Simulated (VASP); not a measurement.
### Question
What does VASP with LDA (Ceperley-Alder, Perdew-Zunger), VASP's LDA PAW potentials (set 64) give for MnF$_{2}$ (rutile)?

### Answer

The space group is P4_2/mnm (136) and the cell is a = 4.7581 Å, b = 4.7581 Å, c = 3.2252 Å, α = 90.00°, β = 90.00°, γ = 90.00°. The volume per atom comes out as 12.17 Å³/atom, the band gap (over mesh and band path) is 1.62 eV and the smallest direct gap (over mesh and band path) comes out as 1.78 eV. The order is antiferromagnetic, with site moments of ±4.44 μB on the two Mn atoms, so the cell moment comes out as 0.00 μB, and the band-edge character without spin-orbit coupling comes out as indirect, Z-A0 at 0.71 to Γ. The band gap with spin-orbit coupling is 1.62 eV. The density is 4.23 g/cm³. The optical Γ-point spectrum is 42, 114, 145 (×2), 210, 230 (×2), 262 (×2), 280, 323, 337, 392 (×2), 469 cm⁻¹.
Measured: a 4.874 Å (computed value off by -2.4 %), c 3.311 Å (computed value off by -2.6 %), as given by Cinthia Antunes Corrêa et al., Physical Review B (2018), arXiv:1805.11339. The calculation is for a static lattice, while the measured a, c hold thermal and zero-point effects, which are part of the difference.  The path is coarsely sampled, so an indirect gap can come out somewhat too large.

The compound is MnF2 in the rutile structure. It was relaxed first, which changed the volume by -7 %. Symmetry was kept, so distortions that lower it aren't found.
